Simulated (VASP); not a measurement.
# BaZnAsF (P4/nmm) in VASP: single point with LDA

Aim: the single point of BaZnAsF with LDA.

Everything below comes from runs of VASP 6.6.1. Logs are shortened: lines on timing, memory, paths and dates and some standing lists are left out, and cuts for length are marked.

### 1 The cell of the first run

It takes space group P4/nmm (No. 129, tetragonal). The conventional cell has a = 4.143 Å, b = 4.143 Å, c = 9.267 Å, α = 90.00°, β = 90.00°, γ = 90.00°. Ba (site symmetry 4mm) has 4 F at 2.57 Å and 4 As at 3.36 Å within 3.4 Å. Within 3.4 Å of Zn (site symmetry -4m2) lie 4 As at 2.54 Å and 4 Zn at 2.93 Å. As (site symmetry 4mm) has 4 Zn at 2.54 Å and 4 Ba at 3.36 Å within 3.4 Å. F (site symmetry -4m2) has 4 Ba at 2.57 Å and 4 F at 2.93 Å within 3.4 Å.

### 2 Single point, LDA

File INCAR:

```
PREC = Accurate ; ENCUT = 700
EDIFF = 1E-6 ; ISMEAR = 0
SIGMA = 0.01 ; LREAL = False
LASPH = True ; NELM = 120
ALGO = Normal ; ISIF = 2
LWAVE = False ; LCHARG = False
NBANDS = 54 ; GGA_COMPAT = False
```

File KPOINTS:

```
regular mesh
0
Gamma
  6 6 4
```

File POSCAR:

```
BaZnAsF
1.0
    4.1425863186      0.0000000000      0.0000000000
    0.0000000000      4.1425863186      0.0000000000
    0.0000000000      0.0000000000      9.2674751558
Ba Zn As F
2 2 2 2
Direct
    0.0000000000      0.5000000000      0.8354802160
    0.5000000000      0.0000000000      0.1645197840
    0.5000000000      0.5000000000      0.5000000000
    0.0000000000      0.0000000000      0.5000000000
    0.0000000000      0.5000000000      0.3415935856
    0.5000000000      0.0000000000      0.6584064144
    0.5000000000      0.5000000000      0.0000000000
    0.0000000000      0.0000000000      0.0000000000
```

Potentials or basis: VASP PAW LDA potentials, release 64 (Ba_sv, Zn, As_d, F).

Command:

```
> cat potpaw_LDA.64/Ba_sv/POTCAR potpaw_LDA.64/Zn/POTCAR potpaw_LDA.64/As_d/POTCAR potpaw_LDA.64/F/POTCAR > POTCAR
> mpirun -np 1 vasp_std > vasp.out
```

OUTCAR:

```text
PREC = Accurate
   ENCUT = 700
   EDIFF = 1E-6
   ISMEAR = 0
   LREAL = False
   LASPH = True
   NELM = 120
   ISIF = 2

 ion  position               nearest neighbor table
   1  0.000  0.500  0.835-   7 2.57   8 2.57   8 2.57   7 2.57   6 3.36   6 3.36   6 3.36   6 3.36
                             3 3.74   4 3.74   4 3.74   3 3.74   2 4.23   2 4.23   2 4.23   2 4.23
   2  0.500  0.000  0.165-   7 2.57   8 2.57   7 2.57   8 2.57   5 3.36   5 3.36   5 3.36   5 3.36
                             4 3.74   3 3.74   4 3.74   3 3.74   1 4.23   1 4.23   1 4.23   1 4.23
   3  0.500  0.500  0.500-   5 2.54   6 2.54   6 2.54   5 2.54   4 2.93   4 2.93   4 2.93   4 2.93
                             1 3.74   2 3.74   2 3.74   1 3.74
   4  0.000  0.000  0.500-   5 2.54   6 2.54   5 2.54   6 2.54   3 2.93   3 2.93   3 2.93   3 2.93
                             2 3.74   1 3.74   2 3.74   1 3.74
   5  0.000  0.500  0.342-   3 2.54   4 2.54   4 2.54   3 2.54   2 3.36   2 3.36   2 3.36   2 3.36

   6  0.500  0.000  0.658-   3 2.54   4 2.54   3 2.54   4 2.54   1 3.36   1 3.36   1 3.36   1 3.36

   7  0.500  0.500  0.000-   1 2.57   2 2.57   2 2.57   1 2.57
   8  0.000  0.000  0.000-   1 2.57   2 2.57   1 2.57   2 2.57

  LATTYP: Found a simple tetragonal cell.
 ALAT       =     4.1425863186
 C/A-ratio  =     2.2371230055

  Lattice vectors:

 A1 = (   4.1425863186,   0.0000000000,   0.0000000000)
 A2 = (   0.0000000000,   4.1425863186,   0.0000000000)
 A3 = (   0.0000000000,   0.0000000000,   9.2674751558)

Analysis of symmetry for initial positions (statically):
=====================================================================
 Subroutine PRICEL returns:
 Original cell was already a primitive cell.

 Routine SETGRP: Setting up the symmetry group for a
 simple tetragonal supercell.

 Subroutine GETGRP returns: Found 16 space group operations
 (whereof  8 operations were pure point group operations)
 out of a pool of 16 trial point group operations.

The static configuration has the point symmetry D_2d.
 The point group associated with its full space group is D_4h.

Analysis of symmetry for dynamics (positions and initial velocities):
=====================================================================
 Subroutine PRICEL returns:
 Original cell was already a primitive cell.

 Routine SETGRP: Setting up the symmetry group for a
 simple tetragonal supercell.

 Subroutine GETGRP returns: Found 16 space group operations
 (whereof  8 operations were pure point group operations)
 out of a pool of 16 trial point group operations.

The dynamic configuration has the point symmetry D_2d.
 The point group associated with its full space group is D_4h.

 Subroutine INISYM returns: Found 16 space group operations
 (whereof  8 operations are pure point group operations),
 and found     1 'primitive' translations

----------------------------------------------------------------------------------------

                                     Primitive cell

  volume of cell :     159.0393

  direct lattice vectors                    reciprocal lattice vectors
     4.142586319  0.000000000  0.000000000     0.241395091  0.000000000  0.000000000
     0.000000000  4.142586319  0.000000000     0.000000000  0.241395091  0.000000000
     0.000000000  0.000000000  9.267475156     0.000000000  0.000000000  0.107904255

  length of vectors
     4.142586319  4.142586319  9.267475156     0.241395091  0.241395091  0.107904255

  position of ions in fractional coordinates (direct lattice)
     0.000000000  0.500000000  0.835480216
     0.500000000  0.000000000  0.164519784
     0.500000000  0.500000000  0.500000000
     0.000000000  0.000000000  0.500000000
     0.000000000  0.500000000  0.341593586
     0.500000000  0.000000000  0.658406414
     0.500000000  0.500000000  0.000000000
     0.000000000  0.000000000  0.000000000

  ion indices of the primitive-cell ions
   primitive index   ion index
                 1           1
                 2           2
                 3           3
                 4           4
                 5           5
                 6           6
                 7           7
                 8           8

----------------------------------------------------------------------------------------

 KPOINTS: regular mesh

Automatic generation of k-mesh.
 Grid dimensions read from file:
 generate k-points for:    6    6    4

 Generating k-lattice:

  Cartesian coordinates                     Fractional coordinates (reciprocal lattice)
     0.040232515  0.000000000  0.000000000     0.166666667  0.000000000  0.000000000
     0.000000000  0.040232515  0.000000000     0.000000000  0.166666667  0.000000000
     0.000000000  0.000000000  0.026976064     0.000000000  0.000000000  0.250000000

  Length of vectors
     0.040232515  0.040232515  0.026976064

  Shift w.r.t. Gamma in fractional coordinates (k-lattice)
     0.000000000  0.000000000  0.000000000

 Subroutine IBZKPT returns following result:
 ===========================================

 Found     30 irreducible k-points:

 Following reciprocal coordinates:
            Coordinates               Weight
  0.000000  0.000000  0.000000      1.000000
  0.166667  0.000000  0.000000      4.000000
  0.333333  0.000000  0.000000      4.000000
  0.500000  0.000000  0.000000      2.000000
  0.166667  0.166667  0.000000      4.000000
  0.333333  0.166667  0.000000      8.000000
[... 16 lines left out ...]
  0.333333  0.000000  0.500000      4.000000
  0.500000  0.000000  0.500000      2.000000
 [... further k-points ...]
   k-points           NKPTS =     30   k-points in BZ     NKDIM =     30   number of bands    NBANDS=     54
   number of dos      NEDOS =    301   number of ions     NIONS =      8
   total plane-waves  NPLWV = 103680
   dimension x,y,z NGX =    36 NGY =   36 NGZ =   80
   dimension x,y,z NGXF=    72 NGYF=   72 NGZF=  160
   ions per type =               2   2   2   2
   NGX,Y,Z   is equivalent  to a cutoff of  14.45, 14.45, 14.35 a.u.
   NGXF,Y,Z  is equivalent  to a cutoff of  28.89, 28.89, 28.70 a.u.
 SYSTEM =  unknown system
   PREC   = accura    normal or accurate (medium, high low for compatibility)
   ISTART =      0    job   : 0-new  1-cont  2-samecut
   ICHARG =      2    charge: 1-file 2-atom 10-const
   ISPIN  =      1    spin polarized calculation?
   LNONCOLLINEAR =      F non collinear calculations
   LSORBIT =      F    spin-orbit coupling
   LASPH  =      T    aspherical Exc in radial PAW
   ENCUT  =  700.0 eV  51.45 Ry    7.17 a.u.   8.94  8.94 19.99*2*pi/ulx,y,z
   NELM   =    120;   NELMIN=  2; NELMDL= -5     # of ELM steps
   EDIFF  = 0.1E-05   stopping-criterion for ELM
   LREAL  =      F    real-space projection
   EDIFFG = 0.1E-04   stopping-criterion for IOM
   NSW    =      0    number of steps for IOM
   IBRION =     -1    ionic relax: 0-MD 1-quasi-New 2-CG
   NFREE  =      0    steps in history (QN), initial steepest desc. (CG)
   ISIF   =      2    stress and relaxation
   ISYM   =      2    0-nonsym 1-usesym 2-fastsym
   POTIM  = 0.5000    time-step for ionic-motion
   TEBEG  =    0.0;   TEEND  =   0.0 temperature during run
   PSTRESS=    0.0 pullay stress
   NELECT =      88.0000    total number of electrons
   NUPDOWN=      -1.0000    fix difference up-down
   EMIN   =  10.00;   EMAX   =-10.00  energy-range for DOS
   EFERMI =   0.00;   METHOD = LEGACY
   ISMEAR =     0;   SIGMA  =   0.01  broadening in eV -4-tet -1-fermi 0-gaus
   EFERMI_NEDOS =   21; number of points for ismear=-14 and -15
   IALGO  =     38    algorithm
   IMIX   =      4    mixing-type and parameters
     AMIX     =   0.40;   BMIX     =  1.00
     AMIX_MAG =   1.60;   BMIX_MAG =  1.00
  volume/ion in A,a.u.               =      19.88       134.16
  Fermi-wavevector in a.u.,A,eV,Ry     =   1.344005  2.539801 24.576874  1.806349
  Thomas-Fermi vector in A             =   2.472033
   LORBIT       =      0    0 simple, 1 ext, 2 COOP (PROOUT), +10 PAW based schemes
   GGA     = CA    functional components
   LHFCALC =     F    Hartree Fock is set to
   AEXX    =    0.0000 exact exchange contribution
   IVDW    =     0    specifies the selected vdW correction
   LEPSILON=     F    determine dielectric tensor
   LRPA    =     F    only Hartree local field effects (RPA)
 non-spin polarized calculation
 Gauss-broadening in eV      SIGMA  =   0.01
  energy-cutoff  :      700.00
  volume of cell :      159.04
 maximum number of plane-waves:      6760
 NGX is ok and might be reduce to    36
   NGX = 17   NGY = 17   NGZ = 39

 number of electron      88.0000019 magnetization

 Free energy of the ion-electron system (eV)
  ---------------------------------------------------
  ext. energy  EPLUGINS =         0.00000000
  ---------------------------------------------------
  free energy    TOTEN  =       -38.97806132 eV

  energy without entropy =      -38.97806132  energy(sigma->0) =      -38.97806132

 E-fermi :   3.0190     XC(G=0): -10.6060

 val. band max:        2.9696779731   @ k =   0.0000   0.0000   0.0000
 cond. band min:       3.1313138618   @ k =   0.0000   0.0000   0.0000
 fundamental gap:      0.1616358887
 Fermi energy:         3.0190183231

 k-point     1 :       0.0000    0.0000    0.0000
  band No.  band energies     occupation
      1     -31.8881      2.00000
      2     -31.8877      2.00000
      3     -31.8845      2.00000
      4     -31.8845      2.00000
      5     -31.8839      2.00000
      6     -31.8839      2.00000
[... 46 lines left out ...]
     53       8.1824      0.00000
     54       8.1858      0.00000

 k-point     2 :       0.1667    0.0000    0.0000
  band No.  band energies     occupation
      1     -31.8879      2.00000
      2     -31.8876      2.00000
      3     -31.8845      2.00000
      4     -31.8844      2.00000
      5     -31.8840      2.00000
      6     -31.8839      2.00000
[... 46 lines left out ...]
     53       7.7548      0.00000
     54       7.8631      0.00000
[... 1195 lines left out ...]
     53       8.0884      0.00000
     54       8.1268      0.00000

 k-point    24 :       0.5000    0.0000    0.5000
  band No.  band energies     occupation
      1     -31.8872      2.00000
      2     -31.8872      2.00000
      3     -31.8845      2.00000
      4     -31.8845      2.00000
      5     -31.8842      2.00000
      6     -31.8842      2.00000
[... 46 lines left out ...]
     53       8.2784      0.00000
     54       8.2784      0.00000

 [... further k-points ...]

------------------------ aborting loop because EDIFF is reached ----------------------------------------

  FORCE on cell =-STRESS in cart. coord.  units (eV):
  Direction    XX          YY          ZZ          XY          YZ          ZX
  --------------------------------------------------------------------------------------
  -------------------------------------------------------------------------------------
  Total        1.1431113      1.1431113      1.1431103      0.0000000      0.0000000      0.0000000
  in kB       11.5158110     11.5158110     11.5158013      0.0000000      0.0000000      0.0000000
  external PRESSURE =      11.5158078 kB  Pullay stress =       0.0000000 kB

 VOLUME and BASIS-vectors are now :
 -----------------------------------------------------------------------------
  energy-cutoff  :      700.00
  volume of cell :      159.04
      direct lattice vectors                 reciprocal lattice vectors
     4.142586319  0.000000000  0.000000000     0.241395091  0.000000000  0.000000000
     0.000000000  4.142586319  0.000000000     0.000000000  0.241395091  0.000000000
     0.000000000  0.000000000  9.267475156     0.000000000  0.000000000  0.107904255

 POSITION                                       TOTAL-FORCE (eV/Angst)
 -----------------------------------------------------------------------------------
      0.00000      2.07129      7.74279         0.000000      0.000000     -0.169551
      2.07129      0.00000      1.52468         0.000000     -0.000000      0.169551
      2.07129      2.07129      4.63374         0.000000      0.000000      0.000000
      0.00000      0.00000      4.63374         0.000000     -0.000000      0.000000
      0.00000      2.07129      3.16571         0.000000     -0.000000      0.018023
      2.07129      0.00000      6.10177        -0.000000     -0.000000     -0.018023
      2.07129      2.07129      0.00000         0.000000     -0.000000      0.000000
      0.00000      0.00000      0.00000         0.000000     -0.000000      0.000000
 -----------------------------------------------------------------------------------
    total drift:                                0.000000      0.000000      0.000000

  FREE ENERGIE OF THE ION-ELECTRON SYSTEM (eV)
  ---------------------------------------------------
  free  energy   TOTEN  =       -38.9780613186 eV

  energy  without entropy=      -38.9780613186  energy(sigma->0) =      -38.97806132
```

Run time: 4 min. Hardware: 1 thread of Intel Xeon 6975P-C (Granite Rapids), shared host; peak memory 0.5 GiB.

Results:

```
Free energy            : -38.9781 eV
Pressure               : 1.2 GPa
Largest force          : 0.170 eV/Å
Band gap on the k mesh : 0.16 eV
```

Forces in eV/Å, atoms in the order of the input:
```
Ba   0.000  0.000 -0.170
Ba   0.000  0.000  0.170
Zn   0.000  0.000  0.000
Zn   0.000  0.000  0.000
As   0.000  0.000  0.018
As   0.000  0.000 -0.018
F    0.000  0.000  0.000
F    0.000  0.000  0.000
```

Levels at points of the mesh, in eV from the valence-band top:
| k point | band 40 | band 41 | band 42 | band 43 | band 44 | band 45 | band 46 | band 47 | band 48 | band 49 |
| --- | --- | --- | --- | --- | --- | --- | --- | --- | --- | --- |
| (0.00, 0.00, 0.00) | -2.29 | -2.29 | -0.77 | 0.00 | 0.00 | 0.16 | 1.43 | 2.04 | 2.18 | 3.36 |
| (0.50, 0.00, 0.00) | -4.73 | -1.24 | -1.24 | -1.02 | -1.02 | 1.86 | 1.86 | 2.65 | 2.65 | 3.72 |
| (0.50, 0.50, 0.00) | -4.84 | -2.78 | -2.78 | -2.62 | -2.62 | 2.19 | 2.19 | 2.93 | 2.93 | 5.63 |
| (0.00, 0.00, 0.50) | -2.29 | -2.29 | -1.09 | -0.01 | -0.01 | 0.30 | 1.53 | 1.57 | 2.72 | 3.62 |
| (0.50, 0.00, 0.50) | -4.64 | -1.20 | -1.20 | -1.00 | -1.00 | 1.96 | 1.96 | 2.67 | 2.67 | 3.63 |
| (0.50, 0.50, 0.50) | -4.68 | -2.70 | -2.70 | -2.68 | -2.68 | 2.43 | 2.43 | 3.03 | 3.03 | 4.63 |

Caveat: semilocal functionals underestimate gaps, and a narrow one can read as zero; spin-orbit coupling is left out, which moves the levels of the heavy elements. A k mesh can miss the band edges.
